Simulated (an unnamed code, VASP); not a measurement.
# Cross-check of TlBr between VASP and the unnamed code, part 2 of 2

Aim: how closely do two programs agree when they are given the same cell, functional and k mesh? The cell is taken from a series of runs on this material, whose earlier steps may have relaxed, scaled, displaced or heated it; both programs get it as it stands.

VASP 6.6.1 and the unnamed code.

So far. Step 2 (VASP: single point, HSE06, spin-orbit coupling): The k-mesh is coarse for exact exchange; levels may shift by about 0.1 eV on a finer one. VASP adds spin-orbit coupling inside the spheres on scalar-relativistic partial waves, which describe the 6p1/2 states imperfectly, so such gaps can be off by a tenth of an eV or more.

### Step 3. The unnamed code: single point, HSE06, spin-orbit coupling

Level of this step: the unnamed code beside VASP: Kohn-Sham DFT, plane waves, HSE06, spin-orbit coupling (unnamed code).

The unnamed code runs on its PAW fully relativistic soft_1 files.

The same cell, functional and mesh now go to the unnamed code, which takes its cutoff from its data sets.

Contents of input.yaml:

```yaml
crystal:
  lattice:
    - [3.98, 0.0, 0.0]
    - [0.0, 3.98, 0.0]
    - [0.0, 0.0, 3.98]
  atoms:
    - { symbol: Tl, position: [0.0, 0.0, 0.0] }
    - { symbol: Br, position: [0.5, 0.5, 0.5] }
kpoints:
  mp_grid: { grid: [4, 4, 4] }
  band_path:
    path: [[0.0, 0.0, 0.0], [0.0, 0.5, 0.0], [0.5, 0.5, 0.0], [0.5, 0.5, 0.5]]
    npoints: 1
hamiltonian:
  xc: hse06
  pseudopotentials: { kind: paw_fr, paw: { folder: soft_1 } }
scf:
  occupations: { method: fixed }
  n_extra_bands: 8
magnetization:
  noncollinear: true
  spin_orbit: true
output:
  eigenvalues: true
```

On the command line:

```sh
$ dft run input.yaml --threads 24 --pin off --max-ram 82944MiB --backend cuda --events-out ev --progress --plain --runs-dir out --devices 1 --max-vram 78GiB
```

Numbers of over 12 decimals in the logs are rounded to 6 here.

The log of the run:

```text
scf.n_extra_bands = 8 over 20 filled bands (N_el = 20.0): the run solves 28 bands
GPUs: using 1 of 1 available (devices: 1).
Engine: dft, aarch64-unknown-linux-gnu
Pseudopotentials: kind: paw_fr
Pseudopotential: Tl, paw, valence charge 13, recommended cutoff 420 eV (normal), soft_1/Tl.paw
Pseudopotential: Br, paw, valence charge 7, recommended cutoff 420 eV (normal), soft_1/Br.paw
Functional definition: HSE06
  parameter a = 0.25
  parameter omega = 0.11/bohr
  exchange = pbe_x - a*pbe_x_sr(omega) + a*exact_x_sr(omega)
  correlation = pbe_c
davidson cushion auto → on  (no smearing: the cushion is to keep the highest requested band from converging to the state above it; pin scf.eigensolver.cushion to override)
non-collinear run that drives no moment, with spin-orbit: no starting moment large enough to seed its density (crystal.atoms[].spin), no starting occupations that ask for one, no magnetisation constraint and no magnetic field, so the semilocal B_xc is pinned to zero
[...]
Crystal: 2 atoms, lattice volume = 63.045 Å³
Basis set: ecut = 420 eV, 1237 PW (Γ)
Bands: 28, of which v1, the nominal top of the filled ones, is band 20 counted from 1 (19 counted from 0)
Symmetry: 48 space group operations + 48 with time reversal
Magnetic group: BNS 221.93 (UNI 1595), of the structure as read, at distance tolerance 4.0e-5 Å
k-points: 10 of 64
Projection manifold: j_resolved (fully-relativistic pseudo-atomic orbitals)
Non-local potential: Tl, projectors of the file, resolved by j, l = 0: 2, l = 1: 4, l = 2: 4, l = 3: 2
Non-local potential: Br, projectors of the file, resolved by j, l = 0: 2, l = 1: 4, l = 2: 4
PAW form: soft (Blöchl's): semilocal exchange-correlation on the pseudo side does not see the compensation charge
PAW frozen core: Tl, regenerated for the run's functional, and the local potential with it (the file was generated under x = pbe(κ = 0.804, μ = 0.219515), c = pbe(β = 0.066725))
PAW frozen core: Br, regenerated for the run's functional, and the local potential with it (the file was generated under x = pbe(κ = 0.804, μ = 0.219515), c = pbe(β = 0.066725))
PAW one-centre angular grid: Tl, 590 points (default); XC on 197 of its mesh's 2893 points in the sphere
PAW one-centre angular grid: Br, 110 points (default); XC on 64 Gauss nodes
Initial density: superposition of atomic densities (chi_scale 0.1, normalization cell, long waves kept (reshape's long-wave potential 0.00 eV rms))
Initial wavefunctions: pseudopotential atomic-orbital guess
[...]
Functional: x = pbe(κ = 0.804, μ = 0.219515), c = pbe(β = 0.066725), warm-up for x = pbe(κ = 0.804, μ = 0.219515) + 0.25 (exact − pbe) at short range (hse, ω = 0.207870 Å⁻¹), c = pbe(β = 0.066725); HSE06 as pw.x's `hse` composes it (authors' and Libxc's form: `xc: wpbeh`)
SCF iter   1: F=—  HF=-14267.704446 eV  |F-HF|=—  |Δ(HF+E_count)|=         —  Δρ=3.28e-2  dr2=1.29e0  dr2_m=0.00e0 (ungated)  ethr=1.00e-1  |M|=0.00e0 ∫|m|=0.00e0 μB  |m|>n=0.0e0 m-floor=0.0e0 τ_xc=0.0e0  β_m=0.30  ⟨swp⟩=6.0  Hψ=974  notcnv=0
preconditioner: auto → none  [insulator: Δε(μ)=0.540 eV  Ē_g=13.523 eV  n_scr=18 (ndim 8)  ℏωp=20.9 eV  f_vac=0.000]
iter 2 solved again at ethr=5.39e-4 eV; its pass at ethr=6.45e-3 eV (dr2=1.08e-1 eV) is discarded
[...]
SCF iter   5: F=-14267.247089 eV  HF=-14267.247084 eV  |F-HF|=4.92e-6  |Δ(HF+E_count)|=   2.45e-4  Δρ=1.20e-4  dr2=5.77e-6  dr2_m=0.00e0 (ungated)  ethr=3.08e-6  |M|=0.00e0 ∫|m|=0.00e0 μB  |m|>n=0.0e0 m-floor=0.0e0 τ_xc=0.0e0  ⟨swp⟩=3.4  Hψ=782  notcnv=0  defer=2
SCF 1 stopped early in 5 iterations: F = -14267.247089 eV  dr2 = 5.77e-6
  greatest PAW one-centre occupation: 0.964 electrons in one spin orbital (limit 2), on the Tl atom at site 0 (counted from 0), in its partial waves of l = 2
[...]
Projection manifold: j_resolved (fully-relativistic pseudo-atomic orbitals)
[...]
Exchange kernel: α = 0.2500, screened, ω = 0.2079 Å⁻¹, Wigner–Seitz truncation, v(0) = 1034.3514 eV·Å³, q-mesh 4×4×4, nearest image of the exchange supercell L = 15.92 Å, pair-density grid 27×27×27, without the augmentation charges, whose exchange is taken in its separable form by FFT convolution over the k-point mesh (Tl's pseudopotential file has no solved pseudo-atom that serves an estimate to size it by: one that folds nothing), smooth part of the exact exchange by density-matrix convolution in up to 2.66 GiB of GPU memory as planned if the GPU has room (build and FFT work areas not counted)
Frozen-core exchange: fock
SCF iter   1: F=—  HF=-14244.806146 eV  |F-HF|=—  |Δ(HF+E_count)|=         —  Δρ=5.47e-3  dr2=2.15e-2  dr2_m=0.00e0 (ungated)  ethr=2.88e-7  |M|=0.00e0 ∫|m|=0.00e0 μB  |m|>n=0.0e0 m-floor=0.0e0 τ_xc=0.0e0  β_m=0.30  ⟨swp⟩=7.2  Hψ=1628  notcnv=0
preconditioner: auto → none  [insulator: Δε(μ)=1.953 eV  Ē_g=14.823 eV  n_scr=18 (ndim 8)  ℏωp=20.9 eV  f_vac=0.000]
SCF iter   2: F=—  HF=-14244.798955 eV  |F-HF|=—  |Δ(HF+E_count)|=   7.19e-3  Δρ=2.99e-3  dr2=3.95e-3  dr2_m=0.00e0 (ungated)  ethr=2.88e-7  |M|=0.00e0 ∫|m|=0.00e0 μB  |m|>n=0.0e0 m-floor=0.0e0 τ_xc=0.0e0  β_m=0.57  ⟨swp⟩=4.4  Hψ=1178  notcnv=0
[...]
SCF iter   4: F=-14244.802020 eV  HF=-14244.802020 eV  |F-HF|=5.50e-8  |Δ(HF+E_count)|=   2.33e-5  Δρ=4.83e-5  dr2=1.58e-6  dr2_m=0.00e0 (ungated)  ethr=2.88e-7  |M|=0.00e0 ∫|m|=0.00e0 μB  |m|>n=0.0e0 m-floor=0.0e0 τ_xc=0.0e0  ⟨swp⟩=3.0  Hψ=720  notcnv=0
SCF 2 stopped early in 4 iterations: F = -14244.802020 eV  dr2 = 1.58e-6
  greatest PAW one-centre occupation: 0.966 electrons in one spin orbital (limit 2), on the Tl atom at site 0 (counted from 0), in its partial waves of l = 2
hybrid outer 1: dexx = +5.042e-3 eV, tail = 1.33e-5 eV
[...]
Projection manifold: j_resolved (fully-relativistic pseudo-atomic orbitals)
[...]
Exchange kernel: α = 0.2500, screened, ω = 0.2079 Å⁻¹, Wigner–Seitz truncation, v(0) = 1034.3514 eV·Å³, q-mesh 4×4×4, nearest image of the exchange supercell L = 15.92 Å, pair-density grid 27×27×27, without the augmentation charges, whose exchange is taken in its separable form by FFT convolution over the k-point mesh (Tl's pseudopotential file has no solved pseudo-atom that serves an estimate to size it by: one that folds nothing), smooth part of the exact exchange by density-matrix convolution in up to 2.66 GiB of GPU memory as planned if the GPU has room (build and FFT work areas not counted)
Frozen-core exchange: fock
SCF iter   1: F=—  HF=-14244.801990 eV  |F-HF|=—  |Δ(HF+E_count)|=         —  Δρ=5.32e-5  dr2=1.71e-6  dr2_m=0.00e0 (ungated)  ethr=3.32e-7  |M|=0.00e0 ∫|m|=0.00e0 μB  |m|>n=0.0e0 m-floor=0.0e0 τ_xc=0.0e0  β_m=0.30  ⟨swp⟩=3.0  Hψ=646  notcnv=0
[...]
iter 2 solved again at ethr=6.56e-10 eV; its pass at ethr=8.40e-9 eV (dr2=1.31e-7 eV) is discarded
SCF iter   2: F=—  HF=-14244.801990 eV  |F-HF|=—  |Δ(HF+E_count)|=   5.19e-7  Δρ=1.96e-5  dr2=1.63e-7  dr2_m=0.00e0 (ungated)  ethr=6.56e-10  |M|=0.00e0 ∫|m|=0.00e0 μB  |m|>n=0.0e0 m-floor=0.0e0 τ_xc=0.0e0  β_m=0.45  ⟨swp⟩=2.1  Hψ=1516  notcnv=0
SCF iter   3: F=-14244.801990 eV  HF=-14244.801990 eV  |F-HF|=1.43e-9  |Δ(HF+E_count)|=   5.45e-8  Δρ=7.12e-6  dr2=1.75e-8  dr2_m=0.00e0 (ungated)  ethr=6.56e-10  |M|=0.00e0 ∫|m|=0.00e0 μB  |m|>n=0.0e0 m-floor=0.0e0 τ_xc=0.0e0  ⟨swp⟩=2.8  Hψ=654  notcnv=0
SCF 3 converged in 3 iterations: F = -14244.801990 eV  dr2 = 1.75e-8
hybrid outer 2: dexx = +1.256e-7 eV, tail = 4.42e-8 eV, Δε = 2.78e-3 eV (about 1.95e-4 eV left of the loop's levels)
[...]
NSCF: frozen V_eff on 4 k-points
hybrid SCF converged: 2 outer / 7 inner (+5 warm-up), last move |dexx| = 1.26e-7 eV, tail = 4.42e-8 eV
Magnetization: |M| = 0.0000 μB,  M = (+0.0000, +0.0000, +0.0000) μB
Absolute magnetization: 0.0000 μB (∫|m|)
  site 0: m = (+0.0000, +0.0000, +0.0000) μB, |m| = 0.0000 μB  (R = 1.42 Å)
  site 1: m = (+0.0000, +0.0000, +0.0000) μB, |m| = 0.0000 μB  (R = 1.42 Å)
Free energy (F): -14244.801990 eV
Frozen-core exchange: fock
Harris-Foulkes:  -14244.801990 eV  (|F-HF|=1.43e-9)
Internal energy: -14244.801990 eV  (E = F + TS)
E sigma→0 (E₀):  -14244.801990 eV
Fermi energy:    4.795445 eV
--- Per-component energies (eV) ---
  E_band       = -67.545890
  E_kinetic    = 391.822889
  E_local      = -1134.585771  (includes V_loc(G=0)·N_el)
  E_nonlocal   = 372.302387
  E_hartree    = 404.735593
  E_xc         = -304.463092
  E_vxc        = -185.342899  (∫ρ·V_xc dr)
  E_exx        = -40.997700  (= α·E_x^exact, valence–valence)
  E_paw        = -12550.799823  (= ΣΔE_a)
  E_vpaw       = -239.217582  (= ΣTr[D̂ρ^β])
  E_aug_tail   = -0.000047  (compensation charges beyond the density's cutoff)
  E_ewald      = -1382.950630
  E_core_change = 0.134204  (= ΣΔE_core)
  E_smearing   = -0.000000  (= −TS)
  E_closure    = -0.000000  (closes the sum)
  Σ components = -14244.801990   (vs F -14244.801990, Δ=0.00e0)
--- Band table (eV; the first three rows and the last of 10) ---
  k-point 0: bands = [... 16 lower, 3.3284, 3.3284, 3.3284, 3.3284, 11.4863, 11.4863, 12.5923, 12.5923, ... 4 higher]
  k-point 1: bands = [... 16 lower, 3.5795, 3.5795, 3.7992, 3.7992, 9.3455, 9.3455, 11.6652, 11.6652, ... 4 higher]
  k-point 2: bands = [... 16 lower, 3.8570, 3.8570, 4.7954, 4.7954, 7.1338, 7.1338, 10.8482, 10.8482, ... 4 higher]
  k-point 9: bands = [... 16 lower, 2.5825, 2.5825, 2.5825, 2.5825, 6.7072, 6.7072, 7.8992, 7.8992, ... 4 higher]
```

Run time: 7.2 s. Hardware: 1 × NVIDIA GB200 (shared by up to 2 runs) with 24 threads of Arm Neoverse V2, shared host; peak memory 1.5 GiB.

The column dr2 measures how far the density is from self-consistency, as an energy; F and HF (Harris–Foulkes) agree once it is small.

### Step 4. Differences

Known differences besides the potentials themselves: spin-orbit coupling enters by fully relativistic files in the unnamed code and inside the spheres in VASP; exact exchange at q = 0 is treated differently, which shows on coarse meshes; VASP keeps PBE cores, the unnamed code makes them for the functional; fixed occupations in the unnamed code, narrow Gaussian smearing in VASP; the cutoff is 420 eV in the unnamed code and 400 eV in VASP; VASP takes a coarser grid for exact exchange (PRECFOCK = Fast). Total energies have different zeros and are not compared.

Both answers:

| quantity | unnamed code | VASP | difference |
| --- | --- | --- | --- |
| gap on the k mesh (eV) | 1.912 | 2.053 | -0.142 |

A gap on the mesh is an upper bound, since the band edges may lie between its points.

### Step 5. Results

```
difference in gap on the k mesh (single point, HSE06, spin-orbit coupling) : -0.14 eV
```

In words: The difference in gap on the k mesh is -0.14 eV (single point, HSE06, spin-orbit coupling), beyond the 0.08 eV picked in this series as the mark of a large difference. What causes the difference of the single point, HSE06, spin-orbit coupling pair stays open here. Such differences can come from data sets, numerical settings and the points named under the comparisons, not from the functional's error against experiment.

[Lines on the potential files, build, host, timing and source positions are cut from VASP's logs without a mark.]

[Logs are printed without paths, hosts, clocks, repeated set-up lines and the standing remarks that a program may print on its own settings, such as how far it seeks lower states.]

[Hosts, paths, dates, database ids (printed as entryN), source tags and the programs' standing remarks are cut or masked in the printed files.]

[VASP runs that did not converge can be left out without a line of their own.]
